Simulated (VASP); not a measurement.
# YS (Fm-3m) in VASP: further runs

YS is run at these levels: LDA, BLYP+D3(BJ); tasks: single point.

Everything below comes from runs of VASP 6.6.1. Logs are shortened: lines on timing, memory, paths and dates and some standing lists are left out, and cuts for length are marked.

### Step 1. The cell of the first run

It takes space group Fm-3m (No. 225, cubic). The conventional cell has a = 5.419 Å, b = 5.419 Å, c = 5.419 Å, α = 90.00°, β = 90.00°, γ = 90.00°. Y (site symmetry m-3m) has 6 S at 2.71 Å within 3.6 Å. Within 3.6 Å of S (site symmetry m-3m) lie 6 Y at 2.71 Å.

### Step 2. Single point, LDA

The input, INCAR:

```
ALGO = Normal
EDIFF = 1E-6
ENCUT = 520
GGA = CA
ISIF = 2
ISMEAR = -1
LASPH = True
LCHARG = False
LREAL = False
LWAVE = False
NBANDS = 16
NELM = 100
PREC = Accurate
SIGMA = 0.1
```

The input, KPOINTS:

```
k-points
0
Gamma
  7 7 7
```

The input, POSCAR:

```
YS
1.0
    0.0000000000      2.7097047813      2.7097047813
    2.7097047813      0.0000000000      2.7097047813
    2.7097047813      2.7097047813      0.0000000000
Y S
1 1
Direct
    0.5000000000      0.5000000000      0.5000000000
    0.0000000000      0.0000000000      0.0000000000
```

Potentials or basis: VASP PAW LDA potentials, release 64 (Y_sv, S).

Launch:

```sh
> cat potpaw_LDA.64/Y_sv/POTCAR potpaw_LDA.64/S/POTCAR > POTCAR
> mpirun -np 1 vasp_std > vasp.out
```

OUTCAR:

```text
EDIFF = 1E-6
   ENCUT = 520
   GGA = CA
   ISIF = 2
   ISMEAR = -1
   LASPH = True
   LREAL = False
   NELM = 100
   PREC = Accurate

 ion  position               nearest neighbor table
   1  0.500  0.500  0.500-   2 2.71   2 2.71   2 2.71   2 2.71   2 2.71   2 2.71
   2  0.000  0.000  0.000-   1 2.71   1 2.71   1 2.71   1 2.71   1 2.71   1 2.71

  LATTYP: Found a face centered cubic cell.
 ALAT       =     5.4194095626

  Lattice vectors:

 A1 = (   0.0000000000,   2.7097047813,   2.7097047813)
 A2 = (   2.7097047813,   0.0000000000,   2.7097047813)
 A3 = (   2.7097047813,   2.7097047813,   0.0000000000)

Analysis of symmetry for initial positions (statically):
=====================================================================
 Subroutine PRICEL returns:
 Original cell was already a primitive cell.

 Routine SETGRP: Setting up the symmetry group for a
 face centered cubic supercell.

 Subroutine GETGRP returns: Found 48 space group operations
 (whereof 48 operations were pure point group operations)
 out of a pool of 48 trial point group operations.

The static configuration has the point symmetry O_h .

Analysis of symmetry for dynamics (positions and initial velocities):
=====================================================================
 Subroutine PRICEL returns:
 Original cell was already a primitive cell.

 Routine SETGRP: Setting up the symmetry group for a
 face centered cubic supercell.

 Subroutine GETGRP returns: Found 48 space group operations
 (whereof 48 operations were pure point group operations)
 out of a pool of 48 trial point group operations.

The dynamic configuration has the point symmetry O_h .

 Subroutine INISYM returns: Found 48 space group operations
 (whereof 48 operations are pure point group operations),
 and found     1 'primitive' translations

----------------------------------------------------------------------------------------

                                     Primitive cell

  volume of cell :      39.7920

  direct lattice vectors                    reciprocal lattice vectors
     0.000000000  2.709704781  2.709704781    -0.184521946  0.184521946  0.184521946
     2.709704781  0.000000000  2.709704781     0.184521946 -0.184521946  0.184521946
     2.709704781  2.709704781  0.000000000     0.184521946  0.184521946 -0.184521946

  length of vectors
     3.832101252  3.832101252  3.832101252     0.319601386  0.319601386  0.319601386

  position of ions in fractional coordinates (direct lattice)
     0.500000000  0.500000000  0.500000000
     0.000000000  0.000000000  0.000000000

  ion indices of the primitive-cell ions
   primitive index   ion index
                 1           1
                 2           2

----------------------------------------------------------------------------------------

 KPOINTS: k-points

Automatic generation of k-mesh.
 Grid dimensions read from file:
 generate k-points for:    7    7    7

 Generating k-lattice:

  Cartesian coordinates                     Fractional coordinates (reciprocal lattice)
    -0.026360278  0.026360278  0.026360278     0.142857143  0.000000000  0.000000000
     0.026360278 -0.026360278  0.026360278     0.000000000  0.142857143  0.000000000
     0.026360278  0.026360278 -0.026360278     0.000000000  0.000000000  0.142857143

  Length of vectors
     0.045657341  0.045657341  0.045657341

  Shift w.r.t. Gamma in fractional coordinates (k-lattice)
     0.000000000  0.000000000  0.000000000

 Subroutine IBZKPT returns following result:
 ===========================================

 Found     20 irreducible k-points:

 Following reciprocal coordinates:
            Coordinates               Weight
  0.000000  0.000000  0.000000      1.000000
  0.142857  0.000000  0.000000      8.000000
  0.285714  0.000000  0.000000      8.000000
  0.428571  0.000000  0.000000      8.000000
  0.142857  0.142857  0.000000      6.000000
  0.285714  0.142857  0.000000     24.000000
[... 12 lines left out ...]
 -0.428571  0.428571  0.142857     24.000000
 -0.285714  0.428571  0.142857     24.000000
   k-points           NKPTS =     20   k-points in BZ     NKDIM =     20   number of bands    NBANDS=     16
   number of dos      NEDOS =    301   number of ions     NIONS =      2
   total plane-waves  NPLWV =  27000
   dimension x,y,z NGX =    30 NGY =   30 NGZ =   30
   dimension x,y,z NGXF=    60 NGYF=   60 NGZF=   60
   ions per type =               1   1
   NGX,Y,Z   is equivalent  to a cutoff of  13.01, 13.01, 13.01 a.u.
   NGXF,Y,Z  is equivalent  to a cutoff of  26.03, 26.03, 26.03 a.u.
 SYSTEM =  unknown system
   PREC   = accura    normal or accurate (medium, high low for compatibility)
   ISTART =      0    job   : 0-new  1-cont  2-samecut
   ICHARG =      2    charge: 1-file 2-atom 10-const
   ISPIN  =      1    spin polarized calculation?
   LNONCOLLINEAR =      F non collinear calculations
   LSORBIT =      F    spin-orbit coupling
   LASPH  =      T    aspherical Exc in radial PAW
   ENCUT  =  520.0 eV  38.22 Ry    6.18 a.u.   7.13  7.13  7.13*2*pi/ulx,y,z
   NELM   =    100;   NELMIN=  2; NELMDL= -5     # of ELM steps
   EDIFF  = 0.1E-05   stopping-criterion for ELM
   LREAL  =      F    real-space projection
   EDIFFG = 0.1E-04   stopping-criterion for IOM
   NSW    =      0    number of steps for IOM
   IBRION =     -1    ionic relax: 0-MD 1-quasi-New 2-CG
   NFREE  =      0    steps in history (QN), initial steepest desc. (CG)
   ISIF   =      2    stress and relaxation
   ISYM   =      2    0-nonsym 1-usesym 2-fastsym
   POTIM  = 0.5000    time-step for ionic-motion
   TEBEG  =    0.0;   TEEND  =   0.0 temperature during run
   PSTRESS=    0.0 pullay stress
   NELECT =      17.0000    total number of electrons
   NUPDOWN=      -1.0000    fix difference up-down
   EMIN   =  10.00;   EMAX   =-10.00  energy-range for DOS
   EFERMI =   0.00;   METHOD = LEGACY
   ISMEAR =    -1;   SIGMA  =   0.10  broadening in eV -4-tet -1-fermi 0-gaus
   EFERMI_NEDOS =   21; number of points for ismear=-14 and -15
   IALGO  =     38    algorithm
   IMIX   =      4    mixing-type and parameters
     AMIX     =   0.40;   BMIX     =  1.00
     AMIX_MAG =   1.60;   BMIX_MAG =  1.00
  volume/ion in A,a.u.               =      19.90       134.26
  Fermi-wavevector in a.u.,A,eV,Ry     =   1.232989  2.330011 20.684415  1.520262
  Thomas-Fermi vector in A             =   2.367737
   LORBIT       =      0    0 simple, 1 ext, 2 COOP (PROOUT), +10 PAW based schemes
   GGA     = CA    functional components
   LHFCALC =     F    Hartree Fock is set to
   AEXX    =    0.0000 exact exchange contribution
   IVDW    =     0    specifies the selected vdW correction
   LEPSILON=     F    determine dielectric tensor
   LRPA    =     F    only Hartree local field effects (RPA)
 non-spin polarized calculation
  energy-cutoff  :      520.00
  volume of cell :       39.79
 maximum number of plane-waves:      1086
 NGX is ok and might be reduce to    30
   NGX = 15   NGY = 15   NGZ = 15

 number of electron      17.0000001 magnetization

 Free energy of the ion-electron system (eV)
  ---------------------------------------------------
  ext. energy  EPLUGINS =         0.00000000
  ---------------------------------------------------
  free energy    TOTEN  =       -16.04994489 eV

  energy without entropy =      -16.01915206  energy(sigma->0) =      -16.03454847

 E-fermi :   7.0384     XC(G=0): -10.9538

 val. band max:        6.9444982378   @ k =   0.1429   0.0000   0.0000
 cond. band min:       7.1294278923   @ k =   0.1429   0.0000   0.0000
 fundamental gap:      0.1849296545
 Fermi energy:         7.0384207569

 k-point     1 :       0.0000    0.0000    0.0000
  band No.  band energies     occupation
      1     -36.0123      2.00000
      2     -16.0756      2.00000
      3     -16.0756      2.00000
      4     -16.0756      2.00000
      5      -8.1731      2.00000
      6       3.6199      2.00000
[... 8 lines left out ...]
     15      13.8629      0.00000
     16      19.9995      0.00000

 k-point     2 :       0.1429    0.0000    0.0000
  band No.  band energies     occupation
      1     -36.0054      2.00000
      2     -16.1828      2.00000
      3     -16.0828      2.00000
      4     -16.0828      2.00000
      5      -7.9190      2.00000
      6       2.5696      2.00000
[... 8 lines left out ...]
     15      14.7959      0.00000
     16      18.3190      0.00000

 k-point     3 :       0.2857    0.0000    0.0000
  band No.  band energies     occupation
      1     -35.9897      2.00000
      2     -16.4094      2.00000
      3     -16.0991      2.00000
      4     -16.0991      2.00000
      5      -7.3191      2.00000
      6       0.9464      2.00000
[... 8 lines left out ...]
     15      15.3200      0.00000
     16      16.2946      0.00000

 k-point     4 :       0.4286    0.0000    0.0000
  band No.  band energies     occupation
      1     -35.9771      2.00000
      2     -16.5788      2.00000
      3     -16.1120      2.00000
      4     -16.1120      2.00000
      5      -6.7859      2.00000
      6      -0.1219      2.00000
[... 8 lines left out ...]
     15      14.0117      0.00000
     16      14.0117      0.00000
[... 248 lines left out ...]
 k-point    18 :      -0.4286    0.2857    0.1429
  band No.  band energies     occupation
      1     -35.9695      2.00000
      2     -16.4711      2.00000
      3     -16.2494      2.00000
      4     -16.1625      2.00000
      5      -7.0322      2.00000
      6       0.5971      2.00000
[... 8 lines left out ...]
     15      14.3240      0.00000
     16      15.0428      0.00000

 k-point    19 :      -0.4286    0.4286    0.1429
  band No.  band energies     occupation
      1     -35.9656      2.00000
      2     -16.4213      2.00000
      3     -16.2602      2.00000
      4     -16.2265      2.00000
      5      -7.2855      2.00000
      6       1.2887      2.00000
[... 8 lines left out ...]
     15      14.5355      0.00000
     16      16.3044      0.00000

 k-point    20 :      -0.2857    0.4286    0.1429
  band No.  band energies     occupation
      1     -35.9645      2.00000
      2     -16.3642      2.00000
      3     -16.3559      2.00000
      4     -16.2150      2.00000
      5      -7.1582      2.00000
      6       1.2146      2.00000
[... 8 lines left out ...]
     15      14.9894      0.00000
     16      15.4521      0.00000

------------------------ aborting loop because EDIFF is reached ----------------------------------------

  FORCE on cell =-STRESS in cart. coord.  units (eV):
  Direction    XX          YY          ZZ          XY          YZ          ZX
  --------------------------------------------------------------------------------------
  -------------------------------------------------------------------------------------
  Total        0.0133312      0.0133312      0.0133312      0.0000000      0.0000000      0.0000000
  in kB        0.5367646      0.5367646      0.5367646      0.0000000      0.0000000      0.0000000
  external PRESSURE =       0.5367646 kB  Pullay stress =       0.0000000 kB

 VOLUME and BASIS-vectors are now :
 -----------------------------------------------------------------------------
  energy-cutoff  :      520.00
  volume of cell :       39.79
      direct lattice vectors                 reciprocal lattice vectors
     0.000000000  2.709704781  2.709704781    -0.184521946  0.184521946  0.184521946
     2.709704781  0.000000000  2.709704781     0.184521946 -0.184521946  0.184521946
     2.709704781  2.709704781  0.000000000     0.184521946  0.184521946 -0.184521946

 POSITION                                       TOTAL-FORCE (eV/Angst)
 -----------------------------------------------------------------------------------
      2.70970      2.70970      2.70970        -0.000000      0.000000      0.000000
      0.00000      0.00000      0.00000         0.000000     -0.000000      0.000000
 -----------------------------------------------------------------------------------
    total drift:                                0.000000     -0.000000      0.000000

  FREE ENERGIE OF THE ION-ELECTRON SYSTEM (eV)
  ---------------------------------------------------
  free  energy   TOTEN  =       -16.0499448879 eV

  energy  without entropy=      -16.0191520595  energy(sigma->0) =      -16.03454847
```

Wall time 12 s (1 thread of Intel Xeon Platinum 8488C (Sapphire Rapids), shared host); peak memory 0.16 GiB.

What came out:

```yaml
Free_energy: -16.0499 eV
Pressure: 0.1 GPa
Band_gap_on_the_k_mesh: zero (an odd number of electrons rules out a gap without spin polarisation)
```

### Step 3. Single point, BLYP+D3(BJ)

This run uses another cell than the first one, of 20.52 Å³/atom.

The input, INCAR:

```
SYSTEM = YS
PREC = Accurate
ENCUT = 520
EDIFF = 1E-6
ISMEAR = -1
SIGMA = 0.1
LREAL = .FALSE.
LASPH = .TRUE.
NELM = 60
ALGO = Normal
ISIF = 2
LWAVE = .FALSE.
LCHARG = .FALSE.
GGA = B5
ALDAX = 1.0
AGGAX = 1.0
AGGAC = 1.0
ALDAC = 0.0
IVDW = 12
VDW_S6 = 1.0
VDW_S8 = 2.6996
VDW_A1 = 0.4298
VDW_A2 = 4.2359
NBANDS = 16
```

The input, KPOINTS:

```
Automatic mesh
0
G
  7 7 7
  0 0 0
```

The input, POSCAR:

```
YS
1.0
    0.0000000000      2.7379546070      2.7379546070
    2.7379546070      0.0000000000      2.7379546070
    2.7379546070      2.7379546070      0.0000000000
Y S
1 1
Direct
    0.5000000000      0.5000000000      0.5000000000
    0.0000000000      0.0000000000      0.0000000000
```

Potentials or basis: VASP PAW PBE potentials, release 64 (Y_sv, S).

Launch:

```sh
> cat potpaw_PBE.64/Y_sv/POTCAR potpaw_PBE.64/S/POTCAR > POTCAR
> mpirun -np 1 vasp_std > vasp.out
```

Run time: 25 s. Hardware: 1 thread of Intel Xeon Platinum 8488C (Sapphire Rapids), shared host; peak memory 0.19 GiB.

Results (log left out):

```
Free energy                : -15.0264 eV
Pressure                   : 0.0 GPa
Band gap on the k mesh     : zero (an odd number of electrons rules out a gap without spin polarisation)
Dispersion energy per atom : -0.958 eV
```

Levels at points of the mesh, in eV from the Fermi level:
```csv
k point,band 6,band 7,band 8,band 9,band 10,band 11,band 12,band 13
"(0.00, 0.00, 0.00)",-3.64,-3.64,-3.64,-0.31,-0.31,-0.31,0.50,0.50
```

Caveat: the PAW data sets were made with another functional, which shifts forces and pressure a little.

The gap in the log of VASP goes by the Fermi energy; the results here count the filled bands.